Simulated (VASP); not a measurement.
# PtS (space group P4_2/mmc): computed properties

Computed with PBEsol GGA, VASP's PBE PAW potentials (set 64) (plane waves; VASP 6.6.1).

| Quantity | Result |
|---|---|
| space group | P4_2/mmc (131) |
| cell | a = b = 3.4752 Å, c = 6.0661 Å, α = β = γ = 90.00° |
| volume per atom | 18.31 Å³/atom |
| band gap (over mesh and band path) | 0.46 eV |
| smallest direct gap (over mesh and band path) | 0.46 eV |
| Hill bulk modulus | 150 GPa |
| Hill shear modulus | 34.0 GPa |
| Poisson's ratio | 0.395 |
| band-edge character without spin-orbit coupling | direct, M to M |
| band gap with spin-orbit coupling | 0.38 eV |
| density | 10.30 g/cm³ |
| C11 | 214 GPa |
| C12 | 66.0 GPa |
| C13 | 140 GPa |
| C33 | 327 GPa |
| C44 | 28.5 GPa |
| C66 | 11.9 GPa |

Space group P4₂/mmc (No. 131); a = 3.4752 Å, b = 3.4752 Å, c = 6.0661 Å, α = 90.00°, β = 90.00°, γ = 90.00°

```csv
atom,site,symmetry,x,y,z
Pt,2c,mmm.,0.0000,0.5000,0.0000
S,2e,-4m2,0.0000,0.0000,0.2500
```

Measured: gap 0.80 eV (computed value off by -0.34 eV), as given by M. J. van Setten et al., Physical Review B (2017), arXiv:1709.07349.  Unless said otherwise, spin-orbit coupling is left out, though it shifts the bands of the heavy elements here.

The structure comes from a computed database's PtS entry (P4_2/mmc), a phase known from measurement. It was relaxed first. Symmetry was kept, so distortions that lower it aren't found.
